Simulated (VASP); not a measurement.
# CaP3 (Fm-3m) in VASP: single point with PBE

Aim: the single point of CaP3 with PBE.

Everything below comes from runs of VASP 6.6.1. Logs are shortened: lines on timing, memory, paths and dates and some standing lists are left out, and cuts for length are marked.

**1. The cell of the first run**

It takes space group Fm-3m (No. 225, cubic). The conventional cell has a = 6.855 Å, b = 6.855 Å, c = 6.855 Å, α = 90.00°, β = 90.00°, γ = 90.00°. Ca (site symmetry m-3m) has 14 P at 2.97 to 3.43 Å within 3.9 Å. Within 3.9 Å of P (site symmetry -43m) lie 4 Ca at 2.97 Å and 10 P at 2.97 to 3.43 Å. Within 3.9 Å of P (site symmetry m-3m) lie 8 P at 2.97 Å and 6 Ca at 3.43 Å.

The cell was generated, and may not be a known phase.

**2. Single point, PBE**

File INCAR:

```
SYSTEM = CaP3
PREC     = Accurate       ! precision mode
ENCUT    = 500            ! plane-wave cutoff, eV
EDIFF    = 1E-6           ! SCF threshold, eV
ISMEAR   = 0              ! smearing method
SIGMA    = 0.1            ! smearing width, eV
LREAL    = .False.        ! projectors in reciprocal space
LASPH    = .True.         ! aspherical terms in the spheres
NELM     = 120            ! most SCF steps
ALGO     = Normal         ! electronic algorithm
ISIF     = 2              ! what is computed and relaxed
LWAVE    = .False.        ! write WAVECAR
LCHARG   = .False.        ! write CHGCAR
GGA      = PE             ! functional
NBANDS   = 20             ! bands
GGA_COMPAT= .False.
```

File KPOINTS:

```
regular mesh
0
Gamma
  4 4 4
  0 0 0
```

File POSCAR:

```
CaP3
1.0
    0.0000000000      3.4275474200      3.4275474200
    3.4275474200      0.0000000000      3.4275474200
    3.4275474200      3.4275474200      0.0000000000
Ca P
1 3
Direct
    0.0000000000      0.0000000000      0.0000000000
    0.2500000000      0.2500000000      0.2500000000
    0.7500000000      0.7500000000      0.7500000000
    0.5000000000      0.5000000000      0.5000000000
```

Potentials or basis: VASP PAW PBE potentials, release 64 (Ca_sv, P).

Command:

```
$ cat potpaw_PBE.64/Ca_sv/POTCAR potpaw_PBE.64/P/POTCAR > POTCAR
$ mpirun -np 1 vasp_std > vasp.out
```

OUTCAR:

```text
SYSTEM = CaP3
   PREC = Accurate
   ENCUT = 500
   EDIFF = 1E-6
   ISMEAR = 0
   LREAL = .False.
   LASPH = .True.
   NELM = 120
   ISIF = 2
   GGA = PE

 ion  position               nearest neighbor table
   1  0.000  0.000  0.000-   3 2.97   3 2.97   3 2.97   2 2.97   3 2.97   2 2.97   2 2.97   2 2.97

   2  0.250  0.250  0.250-   1 2.97   1 2.97   1 2.97   1 2.97
   3  0.750  0.750  0.750-   1 2.97   1 2.97   1 2.97   1 2.97
   4  0.500  0.500  0.500-

  LATTYP: Found a face centered cubic cell.
 ALAT       =     6.8550948400

  Lattice vectors:

 A1 = (   0.0000000000,   3.4275474200,   3.4275474200)
 A2 = (   3.4275474200,   0.0000000000,   3.4275474200)
 A3 = (   3.4275474200,   3.4275474200,   0.0000000000)

Analysis of symmetry for initial positions (statically):
=====================================================================
 Subroutine PRICEL returns:
 Original cell was already a primitive cell.

 Routine SETGRP: Setting up the symmetry group for a
 face centered cubic supercell.

 Subroutine GETGRP returns: Found 48 space group operations
 (whereof 48 operations were pure point group operations)
 out of a pool of 48 trial point group operations.

The static configuration has the point symmetry O_h .

Analysis of symmetry for dynamics (positions and initial velocities):
=====================================================================
 Subroutine PRICEL returns:
 Original cell was already a primitive cell.

 Routine SETGRP: Setting up the symmetry group for a
 face centered cubic supercell.

 Subroutine GETGRP returns: Found 48 space group operations
 (whereof 48 operations were pure point group operations)
 out of a pool of 48 trial point group operations.

The dynamic configuration has the point symmetry O_h .

 Subroutine INISYM returns: Found 48 space group operations
 (whereof 48 operations are pure point group operations),
 and found     1 'primitive' translations

----------------------------------------------------------------------------------------

                                     Primitive cell

  volume of cell :      80.5342

  direct lattice vectors                    reciprocal lattice vectors
     0.000000000  3.427547420  3.427547420    -0.145876902  0.145876902  0.145876902
     3.427547420  0.000000000  3.427547420     0.145876902 -0.145876902  0.145876902
     3.427547420  3.427547420  0.000000000     0.145876902  0.145876902 -0.145876902

  length of vectors
     4.847284047  4.847284047  4.847284047     0.252666206  0.252666206  0.252666206

  position of ions in fractional coordinates (direct lattice)
     0.000000000  0.000000000  0.000000000
     0.250000000  0.250000000  0.250000000
     0.750000000  0.750000000  0.750000000
     0.500000000  0.500000000  0.500000000

  ion indices of the primitive-cell ions
   primitive index   ion index
                 1           1
                 2           2
                 3           3
                 4           4

----------------------------------------------------------------------------------------

 KPOINTS: regular mesh

Automatic generation of k-mesh.
 Grid dimensions read from file:
 generate k-points for:    4    4    4

 Generating k-lattice:

  Cartesian coordinates                     Fractional coordinates (reciprocal lattice)
    -0.036469226  0.036469226  0.036469226     0.250000000  0.000000000  0.000000000
     0.036469226 -0.036469226  0.036469226     0.000000000  0.250000000  0.000000000
     0.036469226  0.036469226 -0.036469226     0.000000000  0.000000000  0.250000000

  Length of vectors
     0.063166552  0.063166552  0.063166552

  Shift w.r.t. Gamma in fractional coordinates (k-lattice)
     0.000000000  0.000000000  0.000000000

 Subroutine IBZKPT returns following result:
 ===========================================

 Found      8 irreducible k-points:

 Following reciprocal coordinates:
            Coordinates               Weight
  0.000000  0.000000  0.000000      1.000000
  0.250000  0.000000  0.000000      8.000000
  0.500000  0.000000  0.000000      4.000000
  0.250000  0.250000  0.000000      6.000000
  0.500000  0.250000  0.000000     24.000000
 -0.250000  0.250000  0.000000     12.000000
  0.500000  0.500000  0.000000      3.000000
 -0.250000  0.500000  0.250000      6.000000
   k-points           NKPTS =      8   k-points in BZ     NKDIM =      8   number of bands    NBANDS=     20
   number of dos      NEDOS =    301   number of ions     NIONS =      4
   total plane-waves  NPLWV =  46656
   dimension x,y,z NGX =    36 NGY =   36 NGZ =   36
   dimension x,y,z NGXF=    72 NGYF=   72 NGZF=   72
   ions per type =               1   3
   NGX,Y,Z   is equivalent  to a cutoff of  12.35, 12.35, 12.35 a.u.
   NGXF,Y,Z  is equivalent  to a cutoff of  24.69, 24.69, 24.69 a.u.
 SYSTEM =  CaP3
   PREC   = accura    normal or accurate (medium, high low for compatibility)
   ISTART =      0    job   : 0-new  1-cont  2-samecut
   ICHARG =      2    charge: 1-file 2-atom 10-const
   ISPIN  =      1    spin polarized calculation?
   LNONCOLLINEAR =      F non collinear calculations
   LSORBIT =      F    spin-orbit coupling
   LASPH  =      T    aspherical Exc in radial PAW
   ENCUT  =  500.0 eV  36.75 Ry    6.06 a.u.   8.84  8.84  8.84*2*pi/ulx,y,z
   NELM   =    120;   NELMIN=  2; NELMDL= -5     # of ELM steps
   EDIFF  = 0.1E-05   stopping-criterion for ELM
   LREAL  =      F    real-space projection
   EDIFFG = 0.1E-04   stopping-criterion for IOM
   NSW    =      0    number of steps for IOM
   IBRION =     -1    ionic relax: 0-MD 1-quasi-New 2-CG
   NFREE  =      0    steps in history (QN), initial steepest desc. (CG)
   ISIF   =      2    stress and relaxation
   ISYM   =      2    0-nonsym 1-usesym 2-fastsym
   POTIM  = 0.5000    time-step for ionic-motion
   TEBEG  =    0.0;   TEEND  =   0.0 temperature during run
   PSTRESS=    0.0 pullay stress
   NELECT =      25.0000    total number of electrons
   NUPDOWN=      -1.0000    fix difference up-down
   EMIN   =  10.00;   EMAX   =-10.00  energy-range for DOS
   EFERMI =   0.00;   METHOD = LEGACY
   ISMEAR =     0;   SIGMA  =   0.10  broadening in eV -4-tet -1-fermi 0-gaus
   EFERMI_NEDOS =   21; number of points for ismear=-14 and -15
   IALGO  =     38    algorithm
   IMIX   =      4    mixing-type and parameters
     AMIX     =   0.40;   BMIX     =  1.00
     AMIX_MAG =   1.60;   BMIX_MAG =  1.00
  volume/ion in A,a.u.               =      20.13       135.87
  Fermi-wavevector in a.u.,A,eV,Ry     =   1.108480  2.094724 16.717871  1.228729
  Thomas-Fermi vector in A             =   2.245008
   LORBIT       =      0    0 simple, 1 ext, 2 COOP (PROOUT), +10 PAW based schemes
   GGA     = PE    functional components
   LHFCALC =     F    Hartree Fock is set to
   AEXX    =    0.0000 exact exchange contribution
   IVDW    =     0    specifies the selected vdW correction
   LEPSILON=     F    determine dielectric tensor
   LRPA    =     F    only Hartree local field effects (RPA)
 non-spin polarized calculation
 Gauss-broadening in eV      SIGMA  =   0.10
  energy-cutoff  :      500.00
  volume of cell :       80.53
 maximum number of plane-waves:      2085
   NGX = 17   NGY = 17   NGZ = 17

 number of electron      25.0000001 magnetization

 Free energy of the ion-electron system (eV)
  ---------------------------------------------------
  ext. energy  EPLUGINS =         0.00000000
  ---------------------------------------------------
  free energy    TOTEN  =       -17.26835353 eV

  energy without entropy =      -17.26210273  energy(sigma->0) =      -17.26522813

 E-fermi :   5.5564     XC(G=0): -10.1014

 val. band max:        5.4385845350   @ k =   0.5000   0.2500   0.0000
 cond. band min:       5.6702776468   @ k =   0.5000   0.5000   0.0000
 fundamental gap:      0.2316931118
 Fermi energy:         5.5563897371

 k-point     1 :       0.0000    0.0000    0.0000
  band No.  band energies     occupation
      1     -34.8938      2.00000
      2     -15.9469      2.00000
      3     -15.9469      2.00000
      4     -15.9469      2.00000
      5      -7.0172      2.00000
      6      -2.4919      2.00000
[... 12 lines left out ...]
     19      11.7357      0.00000
     20      11.7357      0.00000

 k-point     2 :       0.2500    0.0000    0.0000
  band No.  band energies     occupation
      1     -34.8932      2.00000
      2     -15.9665      2.00000
      3     -15.9491      2.00000
      4     -15.9491      2.00000
      5      -6.5266      2.00000
      6      -3.2250      2.00000
[... 12 lines left out ...]
     19      11.4274      0.00000
     20      11.7065      0.00000

 k-point     3 :       0.5000    0.0000    0.0000
  band No.  band energies     occupation
      1     -34.8927      2.00000
      2     -15.9857      2.00000
      3     -15.9512      2.00000
      4     -15.9512      2.00000
      5      -5.5783      2.00000
      6      -4.5363      2.00000
[... 12 lines left out ...]
     19      10.5816      0.00000
     20      11.7229      0.00000

 k-point     4 :       0.2500    0.2500    0.0000
  band No.  band energies     occupation
      1     -34.8930      2.00000
      2     -15.9667      2.00000
      3     -15.9526      2.00000
      4     -15.9526      2.00000
      5      -6.3640      2.00000
      6      -3.1497      2.00000
[... 12 lines left out ...]
     19      11.5873      0.00000
     20      11.9222      0.00000

 k-point     5 :       0.5000    0.2500    0.0000
  band No.  band energies     occupation
      1     -34.8925      2.00000
      2     -15.9789      2.00000
      3     -15.9610      2.00000
      4     -15.9548      2.00000
      5      -5.4265      2.00000
      6      -4.1195      2.00000
[... 12 lines left out ...]
     19      10.5943      0.00000
     20      11.0450      0.00000

 k-point     6 :      -0.2500    0.2500    0.0000
  band No.  band energies     occupation
      1     -34.8927      2.00000
      2     -15.9743      2.00000
      3     -15.9620      2.00000
      4     -15.9512      2.00000
      5      -5.8043      2.00000
      6      -3.7507      2.00000
[... 12 lines left out ...]
     19      10.5776      0.00000
     20      10.8822      0.00000

 k-point     7 :       0.5000    0.5000    0.0000
  band No.  band energies     occupation
      1     -34.8923      2.00000
      2     -15.9847      2.00000
      3     -15.9583      2.00000
      4     -15.9583      2.00000
      5      -4.8134      2.00000
      6      -4.5767      2.00000
[... 12 lines left out ...]
     19      10.2795      0.00000
     20      10.3127      0.00000

 k-point     8 :      -0.2500    0.5000    0.2500
  band No.  band energies     occupation
      1     -34.8923      2.00000
      2     -15.9715      2.00000
      3     -15.9715      2.00000
      4     -15.9590      2.00000
      5      -4.7657      2.00000
      6      -4.1795      2.00000
[... 12 lines left out ...]
     19      10.8410      0.00000
     20      10.8796      0.00000

------------------------ aborting loop because EDIFF is reached ----------------------------------------

  FORCE on cell =-STRESS in cart. coord.  units (eV):
  Direction    XX          YY          ZZ          XY          YZ          ZX
  --------------------------------------------------------------------------------------
  -------------------------------------------------------------------------------------
  Total       -2.2333224     -2.2333224     -2.2333224     -0.0000000      0.0000000     -0.0000000
  in kB      -44.4305409    -44.4305409    -44.4305409     -0.0000000      0.0000000     -0.0000000
  external PRESSURE =     -44.4305409 kB  Pullay stress =       0.0000000 kB

 VOLUME and BASIS-vectors are now :
 -----------------------------------------------------------------------------
  energy-cutoff  :      500.00
  volume of cell :       80.53
      direct lattice vectors                 reciprocal lattice vectors
     0.000000000  3.427547420  3.427547420    -0.145876902  0.145876902  0.145876902
     3.427547420  0.000000000  3.427547420     0.145876902 -0.145876902  0.145876902
     3.427547420  3.427547420  0.000000000     0.145876902  0.145876902 -0.145876902

 POSITION                                       TOTAL-FORCE (eV/Angst)
 -----------------------------------------------------------------------------------
      0.00000      0.00000      0.00000         0.000000      0.000000     -0.000000
      1.71377      1.71377      1.71377         0.000000      0.000000      0.000000
      5.14132      5.14132      5.14132        -0.000000     -0.000000      0.000000
      3.42755      3.42755      3.42755         0.000000      0.000000     -0.000000
 -----------------------------------------------------------------------------------
    total drift:                               -0.000000      0.000000      0.000000

  FREE ENERGIE OF THE ION-ELECTRON SYSTEM (eV)
  ---------------------------------------------------
  free  energy   TOTEN  =       -17.2683535284 eV

  energy  without entropy=      -17.2621027337  energy(sigma->0) =      -17.26522813
```

It took 13 s on 1 thread of Intel Xeon (Emerald Rapids), shared host; peak memory 0.2 GiB.

Results:

```yaml
Free_energy: -17.2684 eV
Pressure: -4.4 GPa
Band_gap_on_the_k_mesh: zero (an odd number of electrons rules out a gap without spin polarisation)
```

Caveat: the k points lie up to 0.40 Å⁻¹ apart, too coarse for converged energies and pressures of a metal; an odd number of electrons without spin polarisation forces a metal; a magnetic or distorted state may lie lower.

The gap in the log of VASP goes by the Fermi energy; the results here count the filled bands.